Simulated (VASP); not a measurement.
# Zr8TeO15 (a cell with a defect) (Cubic zirconia) in VASP: further runs, part 2 of 2

VASP 6.6.1. The steps go on from the part before.

## Step 3: Electric field gradients, PBE, collinear spin, typed start (Zr vacancy, charge -2, host positions)

Contents of INCAR:

```
SYSTEM = Zr7O16
  PREC = Accurate
  ENCUT = 520
  EDIFF = 1E-8
  ISMEAR = -1
  SIGMA = 0.01
  LREAL = Auto
  LASPH = .TRUE.
  NELM = 150
  ALGO = Normal
  ISIF = 2
  LWAVE = .FALSE.
  LCHARG = .FALSE.
  ISPIN = 2
  MAGMOM = 0 0 0 0 0 0 0 0.5 0.5 0.5 0 0.5 0 0 0 0 0 0 0.5 0 0.5 0.5 0.5
  LORBIT = 11
  LMAXMIX = 4
  GGA = PE
  LEFG = .TRUE.
  NELECT = 182.0
  NBANDS = 111
```

Contents of KPOINTS:

```
regular mesh
0
G
  3 3 3
  0 0 0
```

Contents of POSCAR:

```
Zr7O16
1.0
    0.0000000000      5.0700000000      5.0700000000
    5.0700000000      0.0000000000      5.0700000000
    5.0700000000      5.0700000000      0.0000000000
Zr O
7 16
Direct
    0.0000000000      0.0000000000      0.5000000000
    0.0000000000      0.5000000000      0.0000000000
    0.0000000000      0.5000000000      0.5000000000
    0.5000000000      0.0000000000      0.0000000000
    0.5000000000      0.0000000000      0.5000000000
    0.5000000000      0.5000000000      0.0000000000
    0.5000000000      0.5000000000      0.5000000000
    0.1250000000      0.1250000000      0.1250000000
    0.1250000000      0.1250000000      0.6250000000
    0.1250000000      0.6250000000      0.1250000000
    0.1250000000      0.6250000000      0.6250000000
    0.6250000000      0.1250000000      0.1250000000
    0.6250000000      0.1250000000      0.6250000000
    0.6250000000      0.6250000000      0.1250000000
    0.6250000000      0.6250000000      0.6250000000
    0.3750000000      0.3750000000      0.3750000000
    0.3750000000      0.3750000000      0.8750000000
    0.3750000000      0.8750000000      0.3750000000
    0.3750000000      0.8750000000      0.8750000000
    0.8750000000      0.3750000000      0.3750000000
    0.8750000000      0.3750000000      0.8750000000
    0.8750000000      0.8750000000      0.3750000000
    0.8750000000      0.8750000000      0.8750000000
```

Potentials or basis: VASP PAW PBE potentials, release 64 (Zr_sv, O).

The run is started by

```console
$ cat potpaw_PBE.64/Zr_sv/POTCAR potpaw_PBE.64/O/POTCAR > POTCAR
$ mpirun -np 1 vasp_std > vasp.out
```

OUTCAR:

```text
SYSTEM = Zr7O16
   PREC = Accurate
   ENCUT = 520
   EDIFF = 1E-8
   ISMEAR = -1
   LREAL = Auto
   LASPH = .TRUE.
   NELM = 150
   ISIF = 2
   ISPIN = 2
   LORBIT = 11
   GGA = PE
   NELECT = 182.0

 ion  position               nearest neighbor table
   1  0.000  0.000  0.500-   8 2.20   9 2.20  11 2.20  13 2.20  18 2.20  20 2.20  22 2.20  23 2.20
                             3 3.59   5 3.59   2 3.59   4 3.59   2 3.59   3 3.59   7 3.59   4 3.59
   2  0.000  0.500  0.000-   8 2.20  10 2.20  11 2.20  14 2.20  17 2.20  20 2.20  21 2.20  23 2.20
                             3 3.59   6 3.59   1 3.59   3 3.59   7 3.59   1 3.59   4 3.59   4 3.59
   3  0.000  0.500  0.500-   9 2.20  10 2.20  11 2.20  15 2.20  16 2.20  20 2.20  21 2.20  22 2.20
                             7 3.59   1 3.59   2 3.59   2 3.59   6 3.59   1 3.59   5 3.59   5 3.59
   4  0.500  0.000  0.000-   8 2.20  12 2.20  13 2.20  14 2.20  17 2.20  18 2.20  19 2.20  23 2.20
                             5 3.59   6 3.59   1 3.59   5 3.59   7 3.59   2 3.59   6 3.59   7 3.59
   5  0.500  0.000  0.500-   9 2.20  12 2.20  13 2.20  15 2.20  16 2.20  18 2.20  19 2.20  22 2.20
                             7 3.59   1 3.59   4 3.59   4 3.59   6 3.59   3 3.59   6 3.59   7 3.59
   6  0.500  0.500  0.000-  10 2.20  12 2.20  14 2.20  15 2.20  16 2.20  17 2.20  19 2.20  21 2.20
                             7 3.59   2 3.59   4 3.59   3 3.59   5 3.59   7 3.59   4 3.59   5 3.59
   7  0.500  0.500  0.500-  11 2.20  13 2.20  14 2.20  15 2.20  16 2.20  17 2.20  18 2.20  20 2.20
                             6 3.59   3 3.59   5 3.59   2 3.59   4 3.59   6 3.59   1 3.59   4 3.59
   8  0.125  0.125  0.125-   1 2.20   2 2.20   4 2.20
   9  0.125  0.125  0.625-   1 2.20   3 2.20   5 2.20
  10  0.125  0.625  0.125-   2 2.20   3 2.20   6 2.20
  11  0.125  0.625  0.625-   1 2.20   2 2.20   3 2.20   7 2.20
  12  0.625  0.125  0.125-   4 2.20   5 2.20   6 2.20
  13  0.625  0.125  0.625-   1 2.20   4 2.20   5 2.20   7 2.20
  14  0.625  0.625  0.125-   2 2.20   4 2.20   6 2.20   7 2.20
  15  0.625  0.625  0.625-   3 2.20   5 2.20   6 2.20   7 2.20
  16  0.375  0.375  0.375-   3 2.20   5 2.20   6 2.20   7 2.20
  17  0.375  0.375  0.875-   2 2.20   4 2.20   6 2.20   7 2.20
  18  0.375  0.875  0.375-   1 2.20   4 2.20   5 2.20   7 2.20
  19  0.375  0.875  0.875-   4 2.20   5 2.20   6 2.20
  20  0.875  0.375  0.375-   1 2.20   2 2.20   3 2.20   7 2.20
  21  0.875  0.375  0.875-   2 2.20   3 2.20   6 2.20
  22  0.875  0.875  0.375-   1 2.20   3 2.20   5 2.20
  23  0.875  0.875  0.875-   1 2.20   2 2.20   4 2.20

  LATTYP: Found a face centered cubic cell.
 ALAT       =    10.1400000000

  Lattice vectors:

[... 1131 lines left out ...]
---------------------------------------------------------------------
   1       0.257     0.257    -0.513   -22.711    -0.000    -0.000
   2       0.257    -0.513     0.257    -0.000   -22.711    -0.000
   3      -0.513     0.257     0.257    -0.000    -0.000    22.711
   4      -0.513     0.257     0.257    -0.000    -0.000   -22.711
   5       0.257    -0.513     0.257    -0.000    22.711    -0.000
   6       0.257     0.257    -0.513    22.711    -0.000    -0.000
[... 15 lines left out ...]
  22      -0.000    -0.000     0.000    15.238   -15.233   -15.233
  23      -0.000     0.000    -0.000    15.238    15.238    15.238
---------------------------------------------------------------------

 Electric field gradients after diagonalization (V/A^2)
 (convention: |V_zz| > |V_xx| > |V_yy|)
----------------------------------------------------------------------
 ion       V_xx      V_yy      V_zz     asymmetry (V_yy - V_xx)/ V_zz
----------------------------------------------------------------------
   1     -22.455    -0.513    22.968       0.955
   2     -22.455    -0.513    22.968       0.955
   3     -22.455    -0.513    22.968       0.955
   4     -22.455    -0.513    22.968       0.955
   5     -22.455    -0.513    22.968       0.955
   6     -22.455    -0.513    22.968       0.955
[... 15 lines left out ...]
  22     -15.238   -15.231    30.469       0.000
  23     -15.238   -15.238    30.475       0.000
----------------------------------------------------------------------

           NMR quadrupolar parameters

 Cq : quadrupolar parameter    Cq=e*Q*V_zz/h
 eta: asymmetry parameters     (V_yy - V_xx)/ V_zz
 Q  : nuclear electric quadrupole moment in mb (millibarn)
----------------------------------------------------------------------
 ion       Cq(MHz)       eta       Q (mb)
----------------------------------------------------------------------
   1       0.056       0.955       1.000
   2       0.056       0.955       1.000
   3       0.056       0.955       1.000
   4       0.056       0.955       1.000
   5       0.056       0.955       1.000
   6       0.056       0.955       1.000
[... 15 lines left out ...]
  22       0.074       0.000       1.000
  23       0.074       0.000       1.000
----------------------------------------------------------------------

 total charge

# of ion       s       p       d       tot
------------------------------------------
    1        2.177   6.058   1.392   9.626
    2        2.177   6.058   1.392   9.626
    3        2.177   6.058   1.392   9.626
    4        2.177   6.058   1.392   9.626
    5        2.177   6.058   1.392   9.626
    6        2.177   6.058   1.392   9.626
[... 15 lines left out ...]
   22        1.579   3.442   0.000   5.021
   23        1.579   3.442   0.000   5.021
--------------------------------------------------
tot         40.405  98.421   9.742 148.568

 magnetization (x)

# of ion       s       p       d       tot
------------------------------------------
    1       -0.001   0.001  -0.021  -0.021
    2       -0.001   0.001  -0.021  -0.021
    3       -0.001   0.001  -0.021  -0.021
    4       -0.001   0.001  -0.021  -0.021
    5       -0.001   0.001  -0.021  -0.021
    6       -0.001   0.001  -0.021  -0.021
[... 15 lines left out ...]
   22        0.005   0.190   0.000   0.196
   23        0.005   0.190   0.000   0.196
--------------------------------------------------
tot          0.040   1.716  -0.128   1.628
```

OSZICAR:

```text
N       E                     dE             d eps       ncg     rms          rms(c)
DAV:   1     0.181601377090E+04    0.18160E+04   -0.10314E+05  1808   0.168E+03
DAV:   2    -0.656473711125E+02   -0.18817E+04   -0.18167E+04  2080   0.472E+02
[... 14 lines left out ...]
DAV:  17    -0.191596958301E+03   -0.27899E-06   -0.53701E-07  2248   0.248E-03    0.161E-03
DAV:  18    -0.191596958280E+03    0.20835E-07   -0.16851E-07  2080   0.138E-03    0.486E-04
DAV:  19    -0.191596958320E+03   -0.39958E-07   -0.12281E-08  1384   0.432E-04    0.216E-04
DAV:  20    -0.191596958352E+03   -0.31509E-07   -0.26262E-09  1056   0.148E-04    0.107E-04
DAV:  21    -0.191596958374E+03   -0.22177E-07   -0.84532E-10  1056   0.895E-05    0.309E-05
DAV:  22    -0.191596958374E+03    0.26193E-09   -0.36513E-10  1056   0.471E-05
   1 F= -.19159696E+03 E0= -.19159544E+03  d E =-.303084E-02  mag=     1.9259
```

Wall time 16 min (1 thread of Intel Xeon Platinum 8488C (Sapphire Rapids), shared host); peak memory 0.58 GiB.

What came out:

```yaml
Free_energy: -191.5970 eV
Largest_force: 1.445 eV/Å
Band_gap_on_the_k_mesh: none (metal or under the smearing width)
Net_moment: 1.93 μB per cell
Site_moments: Zr -0.02, -0.00; O +0.20, +0.02 μB
Valence_electrons_inside_the_program's_atomic_spheres: Zr 9.63; O 5.02, 5.13
```

Forces in eV/Å, atoms in the order of the input:
```
Zr   0.000  0.000  0.000
Zr   0.000  0.000  0.000
Zr   0.000  0.000  0.000
Zr   0.000  0.000  0.000
Zr   0.000  0.000  0.000
Zr   0.000  0.000  0.000
Zr   0.000  0.000  0.000
O    0.834  0.834  0.834
O   -0.834 -0.834  0.834
O   -0.834  0.834 -0.834
O   -0.322  0.322  0.322
O    0.834 -0.834 -0.834
O    0.322 -0.322  0.322
O    0.322  0.322 -0.322
O   -0.322 -0.322 -0.322
O    0.322  0.322  0.322
O   -0.322 -0.322  0.322
O   -0.322  0.322 -0.322
O   -0.834  0.834  0.834
O    0.322 -0.322 -0.322
O    0.834 -0.834  0.834
O    0.834  0.834 -0.834
O   -0.834 -0.834 -0.834
```

Levels at points of the mesh, in eV from the Fermi level:
Spin up:
```tsv
k point	band 88	band 89	band 90	band 91	band 92	band 93	band 94	band 95	band 96	band 97
(0.00, 0.00, 0.00)	-0.63	-0.63	-0.24	-0.24	0.09	2.98	2.98	3.36	3.36	3.55
```
Spin down:
| k point | band 88 | band 89 | band 90 | band 91 | band 92 | band 93 |
| --- | --- | --- | --- | --- | --- | --- |
| (0.00, 0.00, 0.00) | -0.30 | -0.30 | -0.07 | -0.07 | 0.60 | 2.97 |

Electric field gradients, principal values (V/Å²):
| atom | Vxx | Vyy | Vzz |
| --- | --- | --- | --- |
| 1 Zr | -0.513 | -22.455 | 22.968 |
| 2 Zr | -0.513 | -22.455 | 22.968 |
| 3 Zr | -0.513 | -22.455 | 22.968 |
| 4 Zr | -0.513 | -22.455 | 22.968 |
| 5 Zr | -0.513 | -22.455 | 22.968 |
| 6 Zr | -0.513 | -22.455 | 22.968 |
| 7 Zr | 0.000 | 0.000 | 0.000 |
| 8 O | -15.238 | -15.238 | 30.475 |
| 9 O | -15.231 | -15.238 | 30.469 |
| 10 O | -15.231 | -15.238 | 30.469 |
| 11 O | -1.268 | -1.275 | 2.544 |
| 12 O | -15.231 | -15.238 | 30.469 |
| 13 O | -1.268 | -1.275 | 2.544 |
| 14 O | -1.268 | -1.275 | 2.544 |
| 15 O | -1.275 | -1.275 | 2.551 |
| 16 O | -1.275 | -1.275 | 2.551 |
| 17 O | -1.268 | -1.275 | 2.544 |
| 18 O | -1.268 | -1.275 | 2.544 |
| 19 O | -15.231 | -15.238 | 30.469 |
| 20 O | -1.268 | -1.275 | 2.544 |
| 21 O | -15.231 | -15.238 | 30.469 |
| 22 O | -15.231 | -15.238 | 30.469 |
| 23 O | -15.238 | -15.238 | 30.475 |

Caveat: the cell carries a net charge on a neutralising background, which shifts energy and pressure; the cell is charged against a uniform background, so pressure and absolute levels hang on convention.

## Step 4: Electric field gradients, PBE (O vacancy, charge +2, host positions)

Contents of INCAR:

```
SYSTEM = Zr8O15
PREC = Accurate
ENCUT = 520
EDIFF = 1E-8
ISMEAR = -1
SIGMA = 0.01
LREAL = Auto
LASPH = .TRUE.
NELM = 80
ALGO = Normal
ISIF = 2
LWAVE = .FALSE.
LCHARG = .FALSE.
GGA = PE
LEFG = .TRUE.
NELECT = 184.0
NBANDS = 110
```

KPOINTS is that of step 3.

Edit POSCAR of step 3 so:

```diff
@@ -1,2 +1,2 @@
-Zr7O16
+Zr8O15
 1.0
@@ -6,4 +6,5 @@
 Zr O
-7 16
+8 15
 Direct
+    0.0000000000      0.0000000000      0.0000000000
     0.0000000000      0.0000000000      0.5000000000
@@ -15,3 +16,2 @@
     0.5000000000      0.5000000000      0.5000000000
-    0.1250000000      0.1250000000      0.1250000000
     0.1250000000      0.1250000000      0.6250000000
```

Potentials or basis: VASP PAW PBE potentials, release 64 (Zr_sv, O).

The run is started by

```console
$ cat potpaw_PBE.64/Zr_sv/POTCAR potpaw_PBE.64/O/POTCAR > POTCAR
$ mpirun -np 1 vasp_std > vasp.out
```

OUTCAR:

```text
SYSTEM = Zr8O15
   PREC = Accurate
   ENCUT = 520
   EDIFF = 1E-8
   ISMEAR = -1
   LREAL = Auto
   LASPH = .TRUE.
   NELM = 80
   ISIF = 2
   GGA = PE
   NELECT = 184.0

 ion  position               nearest neighbor table
   1  0.000  0.000  0.000-   9 2.20  10 2.20  12 2.20  19 2.20  21 2.20  22 2.20  23 2.20   3 3.59
                             5 3.59   2 3.59   2 3.59   4 3.59   6 3.59   3 3.59   4 3.59   7 3.59
   2  0.000  0.000  0.500-   9 2.20  11 2.20  13 2.20  18 2.20  20 2.20  22 2.20  23 2.20   4 3.59
                             6 3.59   1 3.59   1 3.59   3 3.59   5 3.59   3 3.59   4 3.59   8 3.59
   3  0.000  0.500  0.000-  10 2.20  11 2.20  14 2.20  17 2.20  20 2.20  21 2.20  23 2.20   4 3.59
                             7 3.59   1 3.59   2 3.59   4 3.59   8 3.59   1 3.59   2 3.59   5 3.59
   4  0.000  0.500  0.500-   9 2.20  10 2.20  11 2.20  15 2.20  16 2.20  20 2.20  21 2.20  22 2.20
                             8 3.59   2 3.59   3 3.59   1 3.59   3 3.59   7 3.59   1 3.59   2 3.59
   5  0.500  0.000  0.000-  12 2.20  13 2.20  14 2.20  17 2.20  18 2.20  19 2.20  23 2.20   6 3.59
[... 751 lines left out ...]
 ion       V_xx      V_yy      V_zz     asymmetry (V_yy - V_xx)/ V_zz
----------------------------------------------------------------------
   1     -75.869   -75.869   151.739       0.000
   2     -75.869   -75.869   151.739       0.000
   3     -75.869   -75.869   151.739       0.000
   4       5.032     5.032   -10.064       0.000
   5     -75.869   -75.869   151.739       0.000
   6       5.032     5.032   -10.064       0.000
[... 15 lines left out ...]
  22     -23.938   -19.221    43.159       0.109
  23      -0.003    -0.003     0.005       0.000
----------------------------------------------------------------------

           NMR quadrupolar parameters

 Cq : quadrupolar parameter    Cq=e*Q*V_zz/h
 eta: asymmetry parameters     (V_yy - V_xx)/ V_zz
 Q  : nuclear electric quadrupole moment in mb (millibarn)
----------------------------------------------------------------------
 ion       Cq(MHz)       eta       Q (mb)
----------------------------------------------------------------------
   1       0.367       0.000       1.000
   2       0.367       0.000       1.000
   3       0.367       0.000       1.000
   4      -0.024       0.000       1.000
   5       0.367       0.000       1.000
   6      -0.024       0.000       1.000
[... 15 lines left out ...]
  22       0.104       0.109       1.000
  23       0.000       0.000       1.000
----------------------------------------------------------------------
```

stdout:

```text
POSCAR found type information on POSCAR ZrO
 POSCAR found :  2 types and      23 ions
 scaLAPACK will be used
 LDA part: xc-table for (Slater+PW92), standard interpolation
 POSCAR, INCAR and KPOINTS ok, starting setup
 FFT: planning ... GRIDC
 FFT: planning ... GRID_SOFT
 FFT: planning ... GRID
 WAVECAR not read
 entering main loop
 the old and the new charge density differ
 old charge density:   186.00000 new  183.99999
    0.668E+01
ion   1

ion   2

ion   3

ion   4

ion   5

ion   6

ion   7

ion   8

ion   9

ion  10

ion  11

ion  12

ion  13

ion  14

ion  15

ion  16

ion  17

ion  18

ion  19

ion  20

ion  21

ion  22

ion  23
```

It took 6.5 min on 1 thread of Intel Xeon Platinum 8488C (Sapphire Rapids), shared host; peak memory 0.4 GiB.

Results:

```yaml
Free_energy: -235.5440 eV
Largest_force: 3.766 eV/Å
Band_gap_on_the_k_mesh: 1.01 eV, direct
```

Forces in eV/Å, atoms in the order of the input:
```
Zr  -2.174 -2.174 -2.174
Zr   2.174  2.174 -2.174
Zr   2.174 -2.174  2.174
Zr  -0.537  0.537  0.537
Zr  -2.174  2.174  2.174
Zr   0.537 -0.537  0.537
Zr   0.537  0.537 -0.537
Zr  -0.537 -0.537 -0.537
O    0.000  0.000 -0.375
O    0.000 -0.375  0.000
O    0.375  0.000  0.000
O   -0.375  0.000  0.000
O    0.000  0.375  0.000
O    0.000  0.000  0.375
O    0.000  0.000  0.000
O    0.000  0.000  0.000
O    0.000  0.000 -2.325
O    0.000 -2.325  0.000
O    2.325  0.000  0.000
O   -2.325  0.000  0.000
O    0.000  2.325  0.000
O    0.000  0.000  2.325
O    0.000  0.000  0.000
```

Electric field gradients, principal values (V/Å²):
```tsv
atom	Vxx	Vyy	Vzz
1 Zr	-75.869	-75.869	151.739
2 Zr	-75.869	-75.869	151.739
3 Zr	-75.869	-75.869	151.739
4 Zr	5.032	5.032	-10.064
5 Zr	-75.869	-75.869	151.739
6 Zr	5.032	5.032	-10.064
7 Zr	5.032	5.032	-10.064
8 Zr	5.032	5.032	-10.064
9 O	0.847	1.254	-2.101
10 O	0.847	1.254	-2.101
11 O	0.847	1.250	-2.096
12 O	0.847	1.254	-2.101
13 O	0.847	1.250	-2.096
14 O	0.847	1.250	-2.096
15 O	-0.003	-0.003	0.005
16 O	-0.003	-0.003	0.005
17 O	-19.216	-23.943	43.159
18 O	-19.216	-23.943	43.159
19 O	-19.221	-23.938	43.159
20 O	-19.216	-23.943	43.159
21 O	-19.221	-23.938	43.159
22 O	-19.221	-23.938	43.159
23 O	-0.003	-0.003	0.005
```

Caveat: the cell carries a net charge on a neutralising background, which shifts energy and pressure; the cell is charged against a uniform background, so pressure and absolute levels hang on convention.
